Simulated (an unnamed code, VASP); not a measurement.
# Cross-check of Ti (Titanium) between VASP and the unnamed code, part 2 of 2

One calculation is typed for both programs; each brings its own data sets. How far apart do they land? The cell is taken from a series of runs on this material, whose earlier steps may have relaxed, scaled, displaced or heated it; both programs get it as it stands.

VASP 6.6.1 and the unnamed code.

So far: The starting structure; the unnamed code: zone-centre phonons, PBEsol.

## (3) VASP: zone-centre phonons, PBEsol

Level of this step: PBEsol; plane waves and PAW (Ti_sv) (VASP).

The same cell, functional, mesh and smearing now go to VASP, with its own data sets.

Lines of VASP's logs that name or quote its potential files are left out.

File INCAR:

```
SYSTEM = Ti
PREC = Accurate
ENCUT = 500
EDIFF = 1E-08
NELM = 120
ISMEAR = 1
SIGMA = 0.2
LREAL = .FALSE.
ALGO = Normal
GGA = PS
NBANDS = 18
LASPH = .TRUE.
LORBIT = 11
LWAVE = .FALSE.
LCHARG = .FALSE.
ISIF = 2
IBRION = 8
GGA_COMPAT = .FALSE.
KPAR = 2
```

File POSCAR:

```
Ti
1.0
    2.9004354600      0.0000000000      0.0000000000
   -1.4502177300      2.5118507904      0.0000000000
    0.0000000000      0.0000000000      4.5884865610
Ti
2
Direct
    0.3333333333      0.6666666667      0.2500000000
    0.6666666667      0.3333333333      0.7500000000
```

File KPOINTS:

```
Automatic mesh
0
Gamma
22 22 12
0 0 0
```

PAW data sets: Ti_sv (PBE family, release 64).

Command:

```console
mpirun -np 2 vasp_std
```

Numbers of over 12 decimals in the logs are rounded to 6 here.

What it wrote:

```text
[banner, memory and clock lines left out]
running    2 mpi-ranks, on    1 nodes
 distrk:  each k-point on    1 cores,    2 groups
 distr:  one band on    1 cores,    1 groups

 POSCAR found type information on POSCAR Ti
 POSCAR found :  1 types and       2 ions
|                                                                             |
|               ----> ADVICE to this user running VASP <----                  |
|                                                                             |
|     You enforced a specific xc type in the INCAR file but a different       |
|     [... a line on the potential file left out ...]
|     I HOPE YOU KNOW WHAT YOU ARE DOING!                                     |
|                                                                             |

 LDA part: xc-table for (Slater+PW92), standard interpolation
 POSCAR, INCAR and KPOINTS ok, starting setup
 FFT: planning ... GRIDC
 FFT: planning ... GRID_SOFT
 FFT: planning ... GRID
 WAVECAR not read
 entering main loop
       N       E                     dE             d eps       ncg     rms          rms(c)
DAV:   1     0.253152373502E+03    0.25315E+03   -0.12932E+04 13136   0.164E+03
DAV:   2     0.106644364965E+02   -0.24249E+03   -0.23939E+03 13378   0.449E+02
DAV:   3    -0.177299988086E+02   -0.28394E+02   -0.28062E+02 24688   0.127E+02
DAV:   4    -0.188599214557E+02   -0.11299E+01   -0.11290E+01 14854   0.264E+01
DAV:   5    -0.189149742393E+02   -0.55053E-01   -0.55044E-01 20404   0.415E+00    0.129E+01
DAV:   6    -0.166829005223E+02    0.22321E+01   -0.79799E+00 15412   0.299E+01    0.321E+00
DAV:   7    -0.166573990878E+02    0.25501E-01   -0.88227E-01 20016   0.716E+00    0.210E+00
DAV:   8    -0.166862922639E+02   -0.28893E-01   -0.23645E-01 15238   0.591E+00    0.767E-01
DAV:   9    -0.166765336354E+02    0.97586E-02   -0.56029E-02 15540   0.251E+00    0.731E-02
DAV:  10    -0.166769394842E+02   -0.40585E-03   -0.31640E-03 19272   0.381E-01    0.990E-02
DAV:  11    -0.166769998122E+02   -0.60328E-04   -0.24098E-04 15420   0.122E-01    0.376E-02
DAV:  12    -0.166769918293E+02    0.79830E-05   -0.41623E-05 16402   0.572E-02    0.620E-03
DAV:  13    -0.166769918898E+02   -0.60591E-07   -0.14467E-06 16206   0.110E-02    0.424E-04
DAV:  14    -0.166769919933E+02   -0.10350E-06   -0.20979E-07 20556   0.277E-03    0.699E-04
DAV:  15    -0.166769919999E+02   -0.65702E-08   -0.28096E-08 13696   0.137E-03
   1 F= -.16676992E+02 E0= -.16678565E+02  d E =0.472026E-02
 Linear response reoptimize wavefunctions to high precision
DAV:   1    -0.166769920382E+02   -0.38254E-07   -0.51505E-09 12848   0.514E-04
DAV:   2    -0.166769920382E+02   -0.26375E-10   -0.22949E-10  7594   0.151E-04
 Linear response DOF=           2
 Linear response progress:
  Degree of freedom:   1/  2
       N       E                     dE             d eps       ncg     rms          rms(c)
RMM:   1    -0.572038144965E+00   -0.57204E+00    0.28207E+01 61616   0.144E+02
RMM:   2    -0.547379777944E+00    0.24658E-01   -0.34528E-01112569   0.475E+00    0.280E-01
RMM:   3    -0.544327912948E+00    0.30519E-02   -0.20447E-02125713   0.126E+00    0.125E-01
RMM:   4    -0.544623968565E+00   -0.29606E-03   -0.84161E-03147266   0.550E-01    0.191E-02
RMM:   5    -0.545142842440E+00   -0.51887E-03   -0.16815E-03151492   0.214E-01    0.205E-02
RMM:   6    -0.545416555741E+00   -0.27371E-03   -0.73540E-04149174   0.113E-01    0.138E-02
RMM:   7    -0.546273086387E+00   -0.85653E-03   -0.14562E-04140450   0.583E-02    0.430E-03
RMM:   8    -0.546354479406E+00   -0.81393E-04   -0.61484E-05156754   0.301E-02    0.819E-04
RMM:   9    -0.546333190925E+00    0.21288E-04   -0.61043E-08158556   0.158E-02    0.910E-04
RMM:  10    -0.546355388198E+00   -0.22197E-04   -0.24503E-05158003   0.842E-03    0.550E-04
RMM:  11    -0.546374360867E+00   -0.18973E-04   -0.56505E-07151938   0.513E-03    0.795E-05
RMM:  12    -0.546375839677E+00   -0.14788E-05   -0.12222E-05160446   0.303E-03    0.840E-05
RMM:  13    -0.546378237894E+00   -0.23982E-05   -0.13387E-07153720   0.197E-03    0.820E-05
RMM:  14    -0.546376259762E+00    0.19781E-05   -0.67368E-06154390   0.136E-03    0.170E-05
[...]
RMM:  32    -0.546377107347E+00   -0.40917E-08   -0.27331E-07125602   0.208E-04    0.211E-06
RMM:  33    -0.546377107441E+00   -0.93583E-10   -0.25195E-07120932   0.204E-04    0.237E-06
RMM:  34    -0.546377107687E+00   -0.24569E-09   -0.18506E-07136865   0.201E-04    0.192E-06
RMM:  35    -0.546377113368E+00   -0.56809E-08   -0.16713E-07128612   0.198E-04    0.249E-06
RMM:  36    -0.546377111527E+00    0.18403E-08   -0.12315E-07126070   0.196E-04    0.298E-06
RMM:  37    -0.546377111881E+00   -0.35418E-09   -0.14639E-07114184   0.194E-04    0.298E-06
RMM:  38    -0.546377112629E+00   -0.74715E-09   -0.14404E-07113710   0.192E-04    0.305E-06
RMM:  39    -0.546377112453E+00    0.17598E-09   -0.13942E-07112784   0.190E-04    0.320E-06
 first order change of Fermi-energy   0.49597E-04
 force on displaced ion       1 direction 1 :  -1.431  -0.001   0.000
 Linear response progress:
  Degree of freedom:   2/  2
       N       E                     dE             d eps       ncg     rms          rms(c)
RMM:   1    -0.677237064889E+00   -0.67724E+00    0.31200E+01 20376   0.146E+02
RMM:   2    -0.641109477712E+00    0.36128E-01   -0.34919E-01 37953   0.480E+00    0.292E-01
RMM:   3    -0.639121135348E+00    0.19883E-02   -0.25132E-02 41434   0.131E+00    0.130E-01
RMM:   4    -0.640342812318E+00   -0.12217E-02   -0.10347E-02 47582   0.583E-01    0.497E-02
RMM:   5    -0.640773764341E+00   -0.43095E-03   -0.20544E-03 45177   0.242E-01    0.213E-02
RMM:   6    -0.641311328487E+00   -0.53756E-03   -0.85022E-04 50453   0.129E-01    0.114E-02
RMM:   7    -0.641626511612E+00   -0.31518E-03   -0.15053E-04 50314   0.575E-02    0.758E-03
RMM:   8    -0.642142187024E+00   -0.51568E-03   -0.51560E-05 45560   0.344E-02    0.243E-03
RMM:   9    -0.642164270926E+00   -0.22084E-04   -0.15578E-05 50343   0.175E-02    0.986E-04
RMM:  10    -0.642142227520E+00    0.22043E-04   -0.93702E-06 50582   0.977E-03    0.257E-04
RMM:  11    -0.642144075171E+00   -0.18477E-05   -0.76540E-06 52142   0.564E-03    0.227E-04
RMM:  12    -0.642150670959E+00   -0.65958E-05   -0.55655E-06 50607   0.353E-03    0.968E-05
RMM:  13    -0.642154562707E+00   -0.38917E-05   -0.48989E-06 52177   0.236E-03    0.842E-05
RMM:  14    -0.642152626526E+00    0.19362E-05   -0.27909E-06 50681   0.164E-03    0.222E-05
RMM:  15    -0.642152847946E+00   -0.22142E-06   -0.27012E-06 52524   0.121E-03    0.248E-05
RMM:  16    -0.642152784523E+00    0.63423E-07   -0.21258E-06 51166   0.940E-04    0.392E-05
RMM:  17    -0.642152771412E+00    0.13111E-07   -0.12936E-06 49566   0.777E-04    0.348E-05
RMM:  18    -0.642152925993E+00   -0.15458E-06   -0.14326E-06 51498   0.660E-04    0.325E-05
RMM:  19    -0.642152986379E+00   -0.60386E-07   -0.69401E-07 51963   0.574E-04    0.329E-05
 first order change of Fermi-energy  -0.17865E-03
 force on displaced ion       1 direction 3 :  -0.000   0.000  -3.312
 Linear response finished
```

From OUTCAR (step 3):

```text
ion  position               nearest neighbor table
   1  0.333  0.667  0.250-   2 2.84   2 2.84   2 2.84   2 2.84   2 2.84   2 2.84
   2  0.667  0.333  0.750-   1 2.84   1 2.84   1 2.84   1 2.84   1 2.84   1 2.84

  LATTYP: Found a hexagonal cell.
 ALAT       =     2.9004354600
 C/A-ratio  =     1.5819991944

 Subroutine GETGRP returns: Found 24 space group operations
 (whereof 12 operations were pure point group operations)

The static configuration has the point symmetry D_3d.
 The point group associated with its full space group is D_6h.

 Found    364 irreducible k-points:

   k-points           NKPTS =    364   k-points in BZ     NKDIM =    364   number of bands    NBANDS=     18

   dimension x,y,z NGX =    24 NGY =   24 NGZ =   36
   dimension x,y,z NGXF=    48 NGYF=   48 NGZF=   72

   ENCUT  =  500.0 eV  36.75 Ry    6.06 a.u.   5.29  5.29  8.37*2*pi/ulx,y,z

   NELECT =      24.0000    total number of electrons

 k-points in reciprocal lattice and weights: Automatic mesh
   0.00000000  0.00000000  0.00000000       0.000
   0.04545455  0.00000000  0.00000000       0.001
   0.09090909  0.00000000  0.00000000       0.001
   0.13636364  0.00000000  0.00000000       0.001
   0.18181818  0.00000000  0.00000000       0.001
   0.22727273 -0.00000000  0.00000000       0.001
   0.27272727  0.00000000  0.00000000       0.001
   0.31818182  0.00000000  0.00000000       0.001
   0.36363636  0.00000000  0.00000000       0.001
[...]
0.36363636  0.27272727  0.50000000       0.001
   0.31818182  0.31818182  0.50000000       0.001

 average (electrostatic) potential at core
       1 -71.8110       2 -71.8110

  Total       -0.0659773     -0.0659773     -0.0684278     -0.0000000      0.0000000      0.0000000
  in kB       -3.1621215     -3.1621215     -3.2795693     -0.0000000      0.0000000      0.0000000
  external PRESSURE =      -3.2012708 kB  Pullay stress =       0.0000000 kB

  energy-cutoff  :      500.00
  volume of cell :       33.43
      direct lattice vectors                 reciprocal lattice vectors
     2.900435460  0.000000000  0.000000000     0.344775815  0.199056410  0.000000000
    -1.450217730  2.511850790  0.000000000     0.000000000  0.398112819  0.000000000
     0.000000000  0.000000000  4.588486561     0.000000000  0.000000000  0.217936783

 POSITION                                       TOTAL-FORCE (eV/Angst)
 -----------------------------------------------------------------------------------
     -0.00000      1.67457      1.14712        -0.000000      0.000000      0.000000
      1.45022      0.83728      3.44136         0.000000     -0.000000      0.000000
 -----------------------------------------------------------------------------------
    total drift:                               -0.000000      0.000000     -0.000000

 Eigenvectors and eigenvalues of the dynamical matrix
 ----------------------------------------------------

   1 f  =    5.814709 THz    36.534892 2PiTHz  193.957805 cm-1    24.047692 meV
             X         Y         Z           dx          dy          dz
     -0.000000  1.674567  1.147122     0.000000    0.000000    0.707107
      1.450218  0.837284  3.441365    -0.000000   -0.000000   -0.707107

   2 f  =    3.821634 THz    24.012032 2PiTHz  127.475975 cm-1    15.804999 meV
             X         Y         Z           dx          dy          dz
     -0.000000  1.674567  1.147122     0.000037    0.707107    0.000000
      1.450218  0.837284  3.441365    -0.000037   -0.707107    0.000000

   3 f  =    3.821634 THz    24.012032 2PiTHz  127.475975 cm-1    15.804999 meV
             X         Y         Z           dx          dy          dz
     -0.000000  1.674567  1.147122     0.707107   -0.000037    0.000000
      1.450218  0.837284  3.441365    -0.707107    0.000037    0.000000

   4 f  =    0.000000 THz     0.000000 2PiTHz    0.000001 cm-1     0.000000 meV
             X         Y         Z           dx          dy          dz
     -0.000000  1.674567  1.147122     0.000000    0.630370   -0.320366
      1.450218  0.837284  3.441365     0.000000    0.630370   -0.320366

   5 f/i=    0.000000 THz     0.000000 2PiTHz    0.000001 cm-1     0.000000 meV
             X         Y         Z           dx          dy          dz
     -0.000000  1.674567  1.147122     0.707107    0.000000    0.000000
      1.450218  0.837284  3.441365     0.707107    0.000000    0.000000

   6 f/i=    0.000000 THz     0.000001 2PiTHz    0.000003 cm-1     0.000000 meV
             X         Y         Z           dx          dy          dz
     -0.000000  1.674567  1.147122    -0.000000    0.320366    0.630370
      1.450218  0.837284  3.441365    -0.000000    0.320366    0.630370

 ELASTIC MODULI CONTR FROM IONIC RELAXATION (kBar)
 Direction    XX          YY          ZZ          XY          YZ          ZX
 --------------------------------------------------------------------------------
 XX        -172.3211    172.3211      0.0000     -0.0000      0.0000      0.0000
 YY         172.3211   -172.3211      0.0000     -0.0000      0.0000      0.0000
 ZZ           0.0000      0.0000      0.0000      0.0000      0.0000      0.0000
 XY          -0.0000     -0.0000      0.0000   -172.3211      0.0000      0.0000
 YZ           0.0000      0.0000      0.0000      0.0000      0.0000      0.0000
 ZX           0.0000      0.0000      0.0000      0.0000      0.0000      0.0000
 --------------------------------------------------------------------------------
```

## (4) Comparison

Known differences besides the potentials themselves: VASP's run holds the zone centre alone; the cutoff is 340 eV in the unnamed code and 500 eV in VASP; the unnamed code makes its cores anew for this functional, VASP keeps those of its PBE data sets; the unnamed code's log warns that its cutoff lies below the recommended one. Total energies have different zeros and are not compared.

Compared:

| quantity | unnamed code | VASP | difference |
| --- | --- | --- | --- |
| optical mode 1 to 2 (cm⁻¹) | 127.3 | 127.5 | -0.16 % |
| optical mode 3 (cm⁻¹) | 193.0 | 194.0 | -0.47 % |

Modes are paired by rising frequency, not by their patterns, so a pair may set unlike modes beside each other; they are those without the splitting of longitudinal modes.

## (5) Outcome

```json
{
 "r.m.s. difference of the optical zone-centre modes, each program's sorted by frequency (zone-centre phonons, PBEsol)": "0.56 cm⁻¹"
}
```

**Reading.** The r.m.s. difference of the optical zone-centre modes, each program's sorted by frequency is 0.56 cm⁻¹ (zone-centre phonons, PBEsol). How closely two codes agree says nothing of how well the functional describes the real material.

[Lines on the potential files, build, host, timing and source positions are cut from VASP's logs without a mark.]

[Logs are printed without paths, hosts, clocks, repeated set-up lines and the standing remarks that a program may print on its own settings, such as how far it seeks lower states.]

[Hosts, paths, dates, database ids (printed as entryN), source tags and the programs' standing remarks are cut or masked in the printed files.]

[VASP runs that did not converge can be left out without a line of their own.]
